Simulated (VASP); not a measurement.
# LuSi2Os2 (I4/mmm) in VASP: single point with r2SCAN

Aim: the single point of LuSi2Os2 with r2SCAN.

Everything below comes from runs of VASP 6.6.1. Logs are shortened: lines on timing, memory, paths and dates and some standing lists are left out, and cuts for length are marked.

## 1. The cell of the first run

The structure is tetragonal, space group I4/mmm (No. 139). Conventional cell: a = 4.105 Å, b = 4.105 Å, c = 9.538 Å, α = 90.00°, β = 90.00°, γ = 90.00°. Within 3.2 Å of Os (site symmetry -4m2) lie 4 Si at 2.37 Å and 4 Os at 2.90 Å and 4 Lu at 3.15 Å. Within 4.2 Å of Lu (site symmetry 4/mmm) lie 10 Si at 3.14 to 3.58 Å and 8 Os at 3.15 Å and 4 Lu at 4.10 Å. Si (site symmetry 4mm) has 4 Os at 2.37 Å and 1 Si at 2.38 Å and 4 Lu at 3.14 Å within 3.2 Å.

## 2. Single point, r2SCAN

Input file POSCAR:

```
LuSi2Os2
1.0
    0.0000000000      4.1045190000      0.0000000000
    4.1045190000      0.0000000000      0.0000000000
    2.0522590000      2.0522590000     -4.7690610000
Os Lu Si
2 1 2
Direct
    0.7500000000      0.2500000000      0.5000000000
    0.2500000000      0.7500000000      0.5000000000
    0.0000000000      0.0000000000      0.0000000000
    0.3750000000      0.3750000000      0.2500000000
    0.6250000000      0.6250000000      0.7500000000
```

Input file INCAR.step1:

```
SYSTEM = LuSi2Os2
PREC = Accurate
ENCUT = 620
ISMEAR = -1
SIGMA = 0.1
LREAL = .FALSE.
LASPH = .TRUE.
NELM = 120
NBANDS = 40
GGA = PE
ALGO = Normal
EDIFF = 1E-5
LWAVE = .TRUE.
LCHARG = .FALSE.
GGA_COMPAT = .FALSE.
```

Input file INCAR.step2:

```
SYSTEM = LuSi2Os2
PREC = Accurate
ENCUT = 620
EDIFF = 1E-6
ISMEAR = -1
SIGMA = 0.1
LREAL = .FALSE.
LASPH = .TRUE.
NELM = 120
ALGO = Normal
ISIF = 2
LWAVE = .FALSE.
LCHARG = .FALSE.
METAGGA = R2SCAN
LMIXTAU = .TRUE.
NBANDS = 40
ISTART = 1
GGA_COMPAT = .FALSE.
```

Input file KPOINTS:

```
Automatic mesh
0
G
  5 5 5
  0 0 0
```

Potentials or basis: VASP PAW PBE potentials, release 64 (Os_sv_GW, Lu, Si).

On the command line:

```console
$ cat potpaw_PBE.64/Os_sv_GW/POTCAR potpaw_PBE.64/Lu/POTCAR potpaw_PBE.64/Si/POTCAR > POTCAR
$ cp INCAR.step1 INCAR
$ mpirun -np 1 vasp_std > vasp.out
$ cp INCAR.step2 INCAR
$ mpirun -np 1 vasp_std > vasp.out
```

OUTCAR:

```text
SYSTEM = LuSi2Os2
   PREC = Accurate
   ENCUT = 620
   EDIFF = 1E-6
   ISMEAR = -1
   LREAL = .FALSE.
   LASPH = .TRUE.
   NELM = 120
   ISIF = 2
   METAGGA = R2SCAN
   ISTART = 1

 ion  position               nearest neighbor table
   1  0.750  0.250  0.500-   4 2.37   5 2.37   4 2.37   5 2.37   2 2.90   2 2.90   2 2.90   2 2.90
                             3 3.15   3 3.15   3 3.15   3 3.15
   2  0.250  0.750  0.500-   4 2.37   5 2.37   4 2.37   5 2.37   1 2.90   1 2.90   1 2.90   1 2.90
                             3 3.15   3 3.15   3 3.15   3 3.15
   3  0.000  0.000  0.000-   4 3.14   5 3.14   5 3.14   5 3.14   4 3.14   4 3.14   5 3.14   4 3.14
                             2 3.15   1 3.15   2 3.15   1 3.15   1 3.15   2 3.15   2 3.15   1 3.15
   4  0.375  0.375  0.250-   1 2.37   2 2.37   2 2.37   1 2.37   5 2.38   3 3.14   3 3.14   3 3.14
                             3 3.14
   5  0.625  0.625  0.750-   1 2.37   2 2.37   2 2.37   1 2.37   4 2.38   3 3.14   3 3.14   3 3.14
                             3 3.14

  LATTYP: Found a body centered tetragonal cell.
 ALAT       =     4.1045190000
 C/A-ratio  =     2.3238099275

  Lattice vectors:

 A1 = (  -2.0522590000,   2.0522600000,   4.7690610000)
 A2 = (   2.0522600000,  -2.0522590000,   4.7690610000)
 A3 = (   2.0522590000,   2.0522590000,  -4.7690610000)

Analysis of symmetry for initial positions (statically):
=====================================================================
 Subroutine PRICEL returns:
 Original cell was already a primitive cell.

 Routine SETGRP: Setting up the symmetry group for a
 body centered tetragonal supercell.

 Subroutine GETGRP returns: Found 16 space group operations
 (whereof 16 operations were pure point group operations)
 out of a pool of 16 trial point group operations.

The static configuration has the point symmetry D_4h.

Analysis of symmetry for dynamics (positions and initial velocities):
=====================================================================
 Subroutine PRICEL returns:
 Original cell was already a primitive cell.

 Routine SETGRP: Setting up the symmetry group for a
 body centered tetragonal supercell.

 Subroutine GETGRP returns: Found 16 space group operations
 (whereof 16 operations were pure point group operations)
 out of a pool of 16 trial point group operations.

The dynamic configuration has the point symmetry D_4h.

 Subroutine INISYM returns: Found 16 space group operations
 (whereof 16 operations are pure point group operations),
 and found     1 'primitive' translations

----------------------------------------------------------------------------------------

                                     Primitive cell

  volume of cell :      80.3447

  direct lattice vectors                    reciprocal lattice vectors
     0.000000000  4.104519000  0.000000000     0.000000000  0.243633907  0.104842416
     4.104519000  0.000000000  0.000000000     0.243633907  0.000000000  0.104842416
     2.052259000  2.052259000 -4.769061000     0.000000000  0.000000000 -0.209684883

  length of vectors
     4.104519000  4.104519000  5.582783968     0.265234637  0.265234637  0.209684883

  position of ions in fractional coordinates (direct lattice)
     0.750000000  0.250000000  0.500000000
     0.250000000  0.750000000  0.500000000
     0.000000000  0.000000000  0.000000000
     0.375000000  0.375000000  0.250000000
     0.625000000  0.625000000  0.750000000

  ion indices of the primitive-cell ions
   primitive index   ion index
                 1           1
                 2           2
                 3           3
                 4           4
                 5           5

----------------------------------------------------------------------------------------

 KPOINTS: Automatic mesh

Automatic generation of k-mesh.
 Grid dimensions read from file:
 generate k-points for:    5    5    5

 Generating k-lattice:

  Cartesian coordinates                     Fractional coordinates (reciprocal lattice)
     0.000000000  0.048726781  0.020968483     0.200000000  0.000000000  0.000000000
     0.048726781  0.000000000  0.020968483     0.000000000  0.200000000  0.000000000
     0.000000000  0.000000000 -0.041936977     0.000000000  0.000000000  0.200000000

  Length of vectors
     0.053046927  0.053046927  0.041936977

  Shift w.r.t. Gamma in fractional coordinates (k-lattice)
     0.000000000  0.000000000  0.000000000

 Subroutine IBZKPT returns following result:
 ===========================================

 Found     18 irreducible k-points:

 Following reciprocal coordinates:
            Coordinates               Weight
  0.000000  0.000000  0.000000      1.000000
  0.200000  0.000000  0.000000      8.000000
  0.400000  0.000000  0.000000      8.000000
  0.200000  0.200000  0.000000      8.000000
  0.400000  0.200000  0.000000     16.000000
 -0.400000  0.200000 -0.000000     16.000000
[... 10 lines left out ...]
  0.000000  0.000000  0.400000      2.000000
 -0.200000  0.000000  0.400000      4.000000
   k-points           NKPTS =     18   k-points in BZ     NKDIM =     18   number of bands    NBANDS=     40
   number of dos      NEDOS =    301   number of ions     NIONS =      5
   total plane-waves  NPLWV =  62208
   dimension x,y,z NGX =    36 NGY =   36 NGZ =   48
   dimension x,y,z NGXF=    72 NGYF=   72 NGZF=   96
   ions per type =               2   1   2
   NGX,Y,Z   is equivalent  to a cutoff of  14.58, 14.58, 14.29 a.u.
   NGXF,Y,Z  is equivalent  to a cutoff of  29.16, 29.16, 28.59 a.u.
 SYSTEM =  LuSi2Os2
   PREC   = accura    normal or accurate (medium, high low for compatibility)
   ISTART =      1    job   : 0-new  1-cont  2-samecut
   ICHARG =      0    charge: 1-file 2-atom 10-const
   ISPIN  =      1    spin polarized calculation?
   LNONCOLLINEAR =      F non collinear calculations
   LSORBIT =      F    spin-orbit coupling
   LASPH  =      T    aspherical Exc in radial PAW
   ENCUT  =  620.0 eV  45.57 Ry    6.75 a.u.   8.33  8.33 11.33*2*pi/ulx,y,z
   NELM   =    120;   NELMIN=  2; NELMDL=  0     # of ELM steps
   EDIFF  = 0.1E-05   stopping-criterion for ELM
   LREAL  =      F    real-space projection
   EDIFFG = 0.1E-04   stopping-criterion for IOM
   NSW    =      0    number of steps for IOM
   IBRION =     -1    ionic relax: 0-MD 1-quasi-New 2-CG
   NFREE  =      0    steps in history (QN), initial steepest desc. (CG)
   ISIF   =      2    stress and relaxation
   ISYM   =      2    0-nonsym 1-usesym 2-fastsym
   POTIM  = 0.5000    time-step for ionic-motion
   TEBEG  =    0.0;   TEEND  =   0.0 temperature during run
   PSTRESS=    0.0 pullay stress
   NELECT =      65.0000    total number of electrons
   NUPDOWN=      -1.0000    fix difference up-down
   EMIN   =  10.00;   EMAX   =-10.00  energy-range for DOS
   EFERMI =   0.00;   METHOD = LEGACY
   ISMEAR =    -1;   SIGMA  =   0.10  broadening in eV -4-tet -1-fermi 0-gaus
   EFERMI_NEDOS =   21; number of points for ismear=-14 and -15
   IALGO  =     38    algorithm
   IMIX   =      4    mixing-type and parameters
     AMIX     =   0.40;   BMIX     =  1.00
     AMIX_MAG =   1.60;   BMIX_MAG =  1.00
  volume/ion in A,a.u.               =      16.07       108.44
  Fermi-wavevector in a.u.,A,eV,Ry     =   1.525434  2.882653 31.660070  2.326949
  Thomas-Fermi vector in A             =   2.633605
   LORBIT       =      0    0 simple, 1 ext, 2 COOP (PROOUT), +10 PAW based schemes
   METAGGA = R2SCAN    functional components
   LHFCALC =     F    Hartree Fock is set to
   AEXX    =    0.0000 exact exchange contribution
   IVDW    =     0    specifies the selected vdW correction
   LEPSILON=     F    determine dielectric tensor
   LRPA    =     F    only Hartree local field effects (RPA)
 non-spin polarized calculation
  energy-cutoff  :      620.00
  volume of cell :       80.34
 maximum number of plane-waves:      2847
 NGX is ok and might be reduce to    36
   NGX = 17   NGY = 17   NGZ = 23

 number of electron      65.0000009 magnetization

 Free energy of the ion-electron system (eV)
  ---------------------------------------------------
  ext. energy  EPLUGINS =         0.00000000
  ---------------------------------------------------
  free energy    TOTEN  =      -167.54086662 eV

  energy without entropy =     -167.45964350  energy(sigma->0) =     -167.50025506

 E-fermi :   8.6430     XC(G=0): -13.4356

 val. band max:        8.5999430786   @ k =   0.0000   0.0000   0.2000
 cond. band min:       8.6764082435   @ k =   0.4000   0.4000   0.2000
 fundamental gap:      0.0764651649
 Fermi energy:         8.6429632359

 k-point     1 :       0.0000    0.0000    0.0000
  band No.  band energies     occupation
      1     -78.7467      2.00000
      2     -78.7161      2.00000
      3     -49.0989      2.00000
      4     -37.7704      2.00000
      5     -37.7704      2.00000
      6     -37.5411      2.00000
[... 32 lines left out ...]
     39      13.3125      0.00000
     40      13.4971      0.00000

 k-point     2 :       0.2000    0.0000    0.0000
  band No.  band energies     occupation
      1     -78.7438      2.00000
      2     -78.7191      2.00000
      3     -49.0986      2.00000
      4     -37.7455      2.00000
      5     -37.7431      2.00000
      6     -37.5340      2.00000
[... 32 lines left out ...]
     39      14.3425      0.00000
     40      14.6571      0.00000

 k-point     3 :       0.4000    0.0000    0.0000
  band No.  band energies     occupation
      1     -78.7361      2.00000
      2     -78.7266      2.00000
      3     -49.0982      2.00000
      4     -37.6775      2.00000
      5     -37.6710      2.00000
      6     -37.5876      2.00000
[... 595 lines left out ...]
  band No.  band energies     occupation
      1     -78.7467      2.00000
      2     -78.7162      2.00000
      3     -49.0991      2.00000
      4     -37.7706      2.00000
      5     -37.7706      2.00000
      6     -37.5404      2.00000
[... 32 lines left out ...]
     39      13.6073      0.00000
     40      14.3173      0.00000

 k-point    18 :      -0.2000    0.0000    0.4000
  band No.  band energies     occupation
      1     -78.7437      2.00000
      2     -78.7191      2.00000
      3     -49.0988      2.00000
      4     -37.7456      2.00000
      5     -37.7432      2.00000
      6     -37.5335      2.00000
[... 32 lines left out ...]
     39      13.2324      0.00000
     40      13.8027      0.00000

------------------------ aborting loop because EDIFF is reached ----------------------------------------

  FORCE on cell =-STRESS in cart. coord.  units (eV):
  Direction    XX          YY          ZZ          XY          YZ          ZX
  --------------------------------------------------------------------------------------
  -------------------------------------------------------------------------------------
  Total        1.3837468      1.3837468      0.2807665      0.0000000      0.0000000      0.0000000
  in kB       27.5936906     27.5936906      5.5988457      0.0000000      0.0000006      0.0000006
  external PRESSURE =      20.2620756 kB  Pullay stress =       0.0000000 kB

 VOLUME and BASIS-vectors are now :
 -----------------------------------------------------------------------------
  energy-cutoff  :      620.00
  volume of cell :       80.34
      direct lattice vectors                 reciprocal lattice vectors
     0.000000000  4.104519000  0.000000000     0.000000000  0.243633907  0.104842416
     4.104519000  0.000000000  0.000000000     0.243633907  0.000000000  0.104842416
     2.052259000  2.052259000 -4.769061000     0.000000000  0.000000000 -0.209684883

 POSITION                                       TOTAL-FORCE (eV/Angst)
 -----------------------------------------------------------------------------------
      2.05226      4.10452     -2.38453        -0.000000      0.000000      0.000000
      4.10452      2.05226     -2.38453         0.000000     -0.000000     -0.000000
      0.00000      0.00000      0.00000        -0.000000      0.000000      0.000000
      2.05226      2.05226     -1.19227        -0.000000     -0.000000     -0.337673
      4.10452      4.10452     -3.57680         0.000000      0.000000      0.337673
 -----------------------------------------------------------------------------------
    total drift:                               -0.000000      0.000000     -0.000000

  FREE ENERGIE OF THE ION-ELECTRON SYSTEM (eV)
  ---------------------------------------------------
  free  energy   TOTEN  =      -167.5408666222 eV

  energy  without entropy=     -167.4596435049  energy(sigma->0) =     -167.50025506
```

It took 6.1 min on 1 thread of Intel Xeon Platinum 8259CL at 2.50GHz (Skylake/Cascade Lake), shared host; peak memory 0.31 GiB.

What came out:

```
Free energy            : -167.5409 eV
Pressure               : 2.0 GPa
Largest force          : 0.338 eV/Å
Band gap on the k mesh : zero (an odd number of electrons rules out a gap without spin polarisation)
```

Forces on the atoms (eV/Å):
```
Os   0.000  0.000  0.000
Os   0.000  0.000  0.000
Lu   0.000  0.000  0.000
Si   0.000  0.000 -0.338
Si   0.000  0.000  0.338
```

Stress tensor (GPa, compression positive):
```
2.76 0.00 0.00
0.00 2.76 0.00
0.00 0.00 0.56
```

Levels at points of the mesh, in eV from the Fermi level:
```csv
k point,band 29,band 30,band 31,band 32,band 33,band 34,band 35,band 36
"(0.00, 0.00, 0.00)",-1.08,-1.08,-0.27,-0.27,-0.13,0.56,2.81,3.55
```

Caveat: the PAW data sets were made with another functional, which shifts forces and pressure a little; spin-orbit coupling is left out, which moves the levels of the heavy elements.

The gap in the log of VASP goes by the Fermi energy; the results here count the filled bands.